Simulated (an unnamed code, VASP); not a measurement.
**TaS2: VASP beside the unnamed code**

Wanted: the spread between two codes on one cell, functional and k mesh. The cell is taken from a series of runs on this material, whose earlier steps may have relaxed, scaled, displaced or heated it; both programs get it as it stands.

Calculated with the unnamed code; plane waves, with VASP 6.6.1 beside it; PBEsol with D3(BJ).

## 1. Set-up

Symmetry: R3m, No. 160, trigonal system. Conventional cell: a = 3.257 Å, b = 3.257 Å, c = 17.243 Å, α = 90.00°, β = 90.00°, γ = 120.00°. Ta has 6 S at 2.44 to 2.45 Å nearest. S has 3 Ta at 2.45 Å nearest. Nearest to S lie 3 Ta at 2.44 Å. Farther neighbours and most contacts between anions are not listed.

As a file:

```
Ta S
1.0
     1.62871    0.94034    5.74783
    -1.62871    0.94034    5.74783
     0.00000   -1.88068    5.74783
Ta S
1 2
Direct
  0.83340 0.83340 0.83340
  0.40918 0.40918 0.40918
  0.59042 0.59042 0.59042
```

## 2. VASP: relaxation of cell and atoms, PBEsol with D3(BJ)

The relaxed volume is the usual yardstick between codes: in a stiff, nearly cubic crystal its relative difference is about their pressure difference at one cell divided by the bulk modulus.

Lines of VASP's logs that name or quote its potential files are left out.

File INCAR:

```
SYSTEM = TaS2
PREC = Accurate
ENCUT = 500
EDIFF = 1E-07
NELM = 120
ISMEAR = 0
SIGMA = 0.1
LREAL = .FALSE.
ALGO = Normal
GGA = PS
IVDW = 12
NBANDS = 17
LASPH = .TRUE.
LORBIT = 11
LWAVE = .FALSE.
LCHARG = .FALSE.
ISIF = 3
IBRION = 2
NSW = 80
EDIFFG = -0.005
GGA_COMPAT = .FALSE.
NELMIN = 4
```

File POSCAR:

```
TaS2
1.0
    1.6287150000      0.9403390000      5.7478270000
   -1.6287150000      0.9403390000      5.7478270000
    0.0000000000     -1.8806780000      5.7478270000
Ta S
1 2
Direct
    0.8334028959      0.8334028959      0.8334028959
    0.4091785759      0.4091785759      0.4091785759
    0.5904186052      0.5904186052      0.5904186052
```

File KPOINTS:

```
Automatic mesh
0
Gamma
18 18 18
0 0 0
```

Potentials, in the order of the species: Ta_pv and S (PBE family, release 64).

Run with:

```
> mpirun -np 1 vasp_std
```

Numbers of over 12 decimals in the logs are rounded to 6 here.

What it wrote:

```text
[banner, memory and clock lines left out]
running    1 mpi-ranks, on    1 nodes
 distrk:  each k-point on    1 cores,    1 groups
 distr:  one band on    1 cores,    1 groups

 POSCAR found type information on POSCAR TaS
 POSCAR found :  2 types and       3 ions
|                                                                             |
|               ----> ADVICE to this user running VASP <----                  |
|                                                                             |
|     You enforced a specific xc type in the INCAR file but a different       |
|     [... a line on the potential file left out ...]
|     I HOPE YOU KNOW WHAT YOU ARE DOING!                                     |
|                                                                             |

 LDA part: xc-table for (Slater+PW92), standard interpolation
 POSCAR, INCAR and KPOINTS ok, starting setup
 FFT: planning ... GRIDC
 FFT: planning ... GRID_SOFT
 FFT: planning ... GRID
 WAVECAR not read
 entering main loop
       N       E                     dE             d eps       ncg     rms          rms(c)
DAV:   1     0.147020155185E+03    0.14702E+03   -0.11748E+04 19720   0.121E+03
DAV:   2    -0.196410408406E+02   -0.16666E+03   -0.16396E+03 25120   0.302E+02
DAV:   3    -0.258482899271E+02   -0.62072E+01   -0.61560E+01 25858   0.560E+01
DAV:   4    -0.259119069445E+02   -0.63617E-01   -0.63566E-01 25383   0.619E+00
DAV:   5    -0.259128722798E+02   -0.96534E-03   -0.96526E-03 25534   0.753E-01    0.212E+01
DAV:   6    -0.247432756321E+02    0.11696E+01   -0.49845E+00 23797   0.140E+01    0.107E+01
DAV:   7    -0.246221174667E+02    0.12116E+00   -0.93127E-01 20942   0.535E+00    0.430E+00
DAV:   8    -0.245985068471E+02    0.23611E-01   -0.20466E-01 25117   0.289E+00    0.122E+00
DAV:   9    -0.245954086922E+02    0.30982E-02   -0.82497E-03 24395   0.682E-01    0.495E-01
DAV:  10    -0.245948718499E+02    0.53684E-03   -0.49255E-03 21929   0.446E-01    0.886E-02
DAV:  11    -0.245948934938E+02   -0.21644E-04   -0.46325E-04 20790   0.138E-01    0.390E-02
DAV:  12    -0.245949005455E+02   -0.70517E-05   -0.75736E-05 23681   0.610E-02    0.195E-02
DAV:  13    -0.245948982240E+02    0.23215E-05   -0.21032E-05 23538   0.309E-02    0.237E-03
DAV:  14    -0.245948982476E+02   -0.23565E-07   -0.13414E-06 23057   0.804E-03    0.238E-03
DAV:  15    -0.245948982808E+02   -0.33236E-07   -0.74095E-08 11098   0.199E-03
   1 F= -.25824140E+02 E0= -.25818442E+02  d E =-.258241E+02
 curvature:   0.00 expect dE= 0.000E+00 dE for cont linesearch  0.000E+00
 trial: gam= 0.00000 g(F)=  0.485E-04 g(S)=  0.112E-03 ort = 0.000E+00 (trialstep = 0.100E+01)
 search vector abs. value=  0.160E-03
 bond charge predicted
       N       E                     dE             d eps       ncg     rms          rms(c)
DAV:   1    -0.245980248340E+02   -0.31266E-02   -0.16485E-02 22596   0.122E+00    0.224E-01
DAV:   2    -0.245976895295E+02    0.33530E-03   -0.11190E-03 21867   0.253E-01    0.102E-01
DAV:   3    -0.245975978459E+02    0.91684E-04   -0.28411E-04 20312   0.100E-01    0.336E-02
DAV:   4    -0.245975826548E+02    0.15191E-04   -0.57299E-05 23982   0.562E-02    0.185E-02
DAV:   5    -0.245975813725E+02    0.12823E-05   -0.27150E-06 24814   0.125E-02    0.978E-03
DAV:   6    -0.245975800721E+02    0.13004E-05   -0.58061E-07 23160   0.509E-03    0.171E-03
DAV:   7    -0.245975800735E+02   -0.13763E-08   -0.17071E-07 14840   0.309E-03
   2 F= -.25824056E+02 E0= -.25818346E+02  d E =0.836160E-04
 trial-energy change:    0.000084  1 .order    0.000080   -0.000160    0.000320
 step:   0.3235(harm=  0.3337)  dis= 0.00037  next Energy=   -25.824165 (dE=-0.258E-04)
 bond charge predicted
       N       E                     dE             d eps       ncg     rms          rms(c)
DAV:   1    -0.245960189674E+02    0.15611E-02   -0.75376E-03 22593   0.824E-01    0.152E-01
DAV:   2    -0.245958650603E+02    0.15391E-03   -0.50887E-04 21807   0.171E-01    0.691E-02
DAV:   3    -0.245958231933E+02    0.41867E-04   -0.12912E-04 20374   0.681E-02    0.226E-02
DAV:   4    -0.245958176314E+02    0.55619E-05   -0.25705E-05 23997   0.376E-02    0.125E-02
DAV:   5    -0.245958184488E+02   -0.81742E-06   -0.12195E-06 24773   0.840E-03    0.662E-03
DAV:   6    -0.245958192314E+02   -0.78257E-06   -0.26351E-07 19148   0.346E-03    0.114E-03
DAV:   7    -0.245958191933E+02    0.38099E-07   -0.75508E-08 10155   0.210E-03
   3 F= -.25824165E+02 E0= -.25818463E+02  d E =-.251915E-04
 curvature:  -0.17 expect dE=-0.317E-06 dE for cont linesearch -0.240E-07
 trial: gam=-0.01807 g(F)=  0.858E-06 g(S)=  0.104E-05 ort = 0.480E-05 (trialstep = 0.865E+00)
 search vector abs. value=  0.178E-05
 reached required accuracy - stopping structural energy minimisation
```

Hardware: 1 MPI rank of Intel Xeon Platinum 8488C (Sapphire Rapids), shared host.

From OUTCAR (step 2):

```text
ion  position               nearest neighbor table
   1  0.833  0.833  0.833-   3 2.44   3 2.44   3 2.44   2 2.45   2 2.45   2 2.45
   2  0.409  0.409  0.409-   1 2.45   1 2.45   1 2.45
   3  0.590  0.590  0.590-   1 2.44   1 2.44   1 2.44

  LATTYP: Found a trigonal (rhomboedric) cell.
 ALAT       =     6.0476826312
 COS(alpha) =     0.8549418270

 Subroutine GETGRP returns: Found  6 space group operations
 (whereof  6 operations were pure point group operations)

The static configuration has the point symmetry C_3v.

 Found    580 irreducible k-points:

   k-points           NKPTS =    580   k-points in BZ     NKDIM =    580   number of bands    NBANDS=     17

   dimension x,y,z NGX =    48 NGY =   48 NGZ =   48
   dimension x,y,z NGXF=    96 NGYF=   96 NGZF=   96

   ENCUT  =  500.0 eV  36.75 Ry    6.06 a.u.  11.03 11.03 11.03*2*pi/ulx,y,z

   NELECT =      23.0000    total number of electrons

 k-points in reciprocal lattice and weights: Automatic mesh
   0.00000000  0.00000000  0.00000000       0.000
   0.05555556  0.00000000  0.00000000       0.001
   0.11111111  0.00000000  0.00000000       0.001
   0.16666667  0.00000000  0.00000000       0.001
   0.22222222  0.00000000  0.00000000       0.001
   0.27777778  0.00000000  0.00000000       0.001
   0.33333333 -0.00000000 -0.00000000       0.001
   0.38888889  0.00000000  0.00000000       0.001
   0.44444444  0.00000000  0.00000000       0.001
[...]
-0.44444444  0.50000000  0.44444444       0.001
   0.50000000  0.50000000  0.50000000       0.000

 Edisp (eV)   -1.22648

 average (electrostatic) potential at core
       1 -36.7222       2 -85.5670       3 -85.5953

 E-fermi :   5.5622

 k-point     1 :       0.0000    0.0000    0.0000
  band No.  band energies     occupation
    ...
      6      -1.2209      2.00000
      7       3.2192      2.00000
      8       3.2192      2.00000
      9       4.3027      2.00000
     10       4.3027      2.00000
     11       5.8016      0.00071
     12       6.0848      0.00000
     13       8.8506      0.00000
     14       8.8506      0.00000
     15       9.2633      0.00000
    ...

 k-point     2 :       0.0556    0.0000    0.0000
  band No.  band energies     occupation
    ...
      6      -1.1567      2.00000
      7       3.0691      2.00000
      8       3.2649      2.00000
      9       4.1620      2.00000
     10       4.2180      2.00000
     11       5.7307      0.01718
     12       6.1163      0.00000
     13       8.8588      0.00000
     14       8.9388      0.00000
     15       9.1361      0.00000
    ...

 k-point     3 :       0.1111    0.0000    0.0000
  band No.  band energies     occupation
    ...
      7       2.6757      2.00000
      8       3.3958      2.00000
      9       3.7947      2.00000
     10       3.9948      2.00000
     11       5.5673      0.94322
     12       6.1038      0.00000
     13       8.7260      0.00000
     14       9.0726      0.00000
     15       9.0783      0.00000
     16       9.3196      0.00000
    ...

 Edisp (eV)   -1.22835

  Total      -0.00498    -0.00498     0.00392     0.00000     0.00000     0.00000
  in kB      -0.15099    -0.15099     0.11873     0.00000     0.00000     0.00000
  external pressure =       -0.06 kB  Pullay stress =        0.00 kB

  energy-cutoff  :      500.00
  volume of cell :       52.86
      direct lattice vectors                 reciprocal lattice vectors
     1.629013145  0.940511134  5.749826319     0.306934294  0.177208606  0.057972766
    -1.629013145  0.940511134  5.749826319    -0.306934294  0.177208606  0.057972766
    -0.000000000 -1.881022268  5.749826319     0.000000000 -0.354417211  0.057972766

 POSITION                                       TOTAL-FORCE (eV/Angst)
 -----------------------------------------------------------------------------------
     -0.00000      0.00000     14.37573         0.000000      0.000000     -0.001180
     -0.00000      0.00000      7.05778         0.000000      0.000000     -0.002211
     -0.00000      0.00000     10.18478        -0.000000     -0.000000      0.003391
 -----------------------------------------------------------------------------------
    total drift:                                0.000000      0.000000      0.000003

  FREE ENERGIE OF THE ION-ELECTRON SYSTEM (eV)
  ---------------------------------------------------
  free  energy   TOTEN  =       -25.8241648264 eV

  energy  without entropy=      -25.8127611764  energy(sigma->0) =      -25.81846300

 reached required accuracy - stopping structural energy minimisation

 total charge
# of ion       s       p       d       tot
------------------------------------------
    1        0.305   6.233   2.376   8.913
    2        1.349   2.368   0.000   3.717
    3        1.349   2.368   0.000   3.717
--------------------------------------------------
tot          3.003  10.968   2.376  16.347

[... 3 further parts left out ...]
```

The run keeps the 6 symmetry operations of its start, so it cannot find a distortion of lower symmetry.

(Part 1 of 2 ends here.)

[Lines on the potential files, build, host, timing and source positions are cut from VASP's logs without a mark.]

[Logs are printed without paths, hosts, clocks, repeated set-up lines and the standing remarks that a program may print on its own settings, such as how far it seeks lower states.]

[Hosts, paths, dates, database ids (printed as entryN), source tags and the programs' standing remarks are cut or masked in the printed files.]

[VASP runs that did not converge can be left out without a line of their own.]
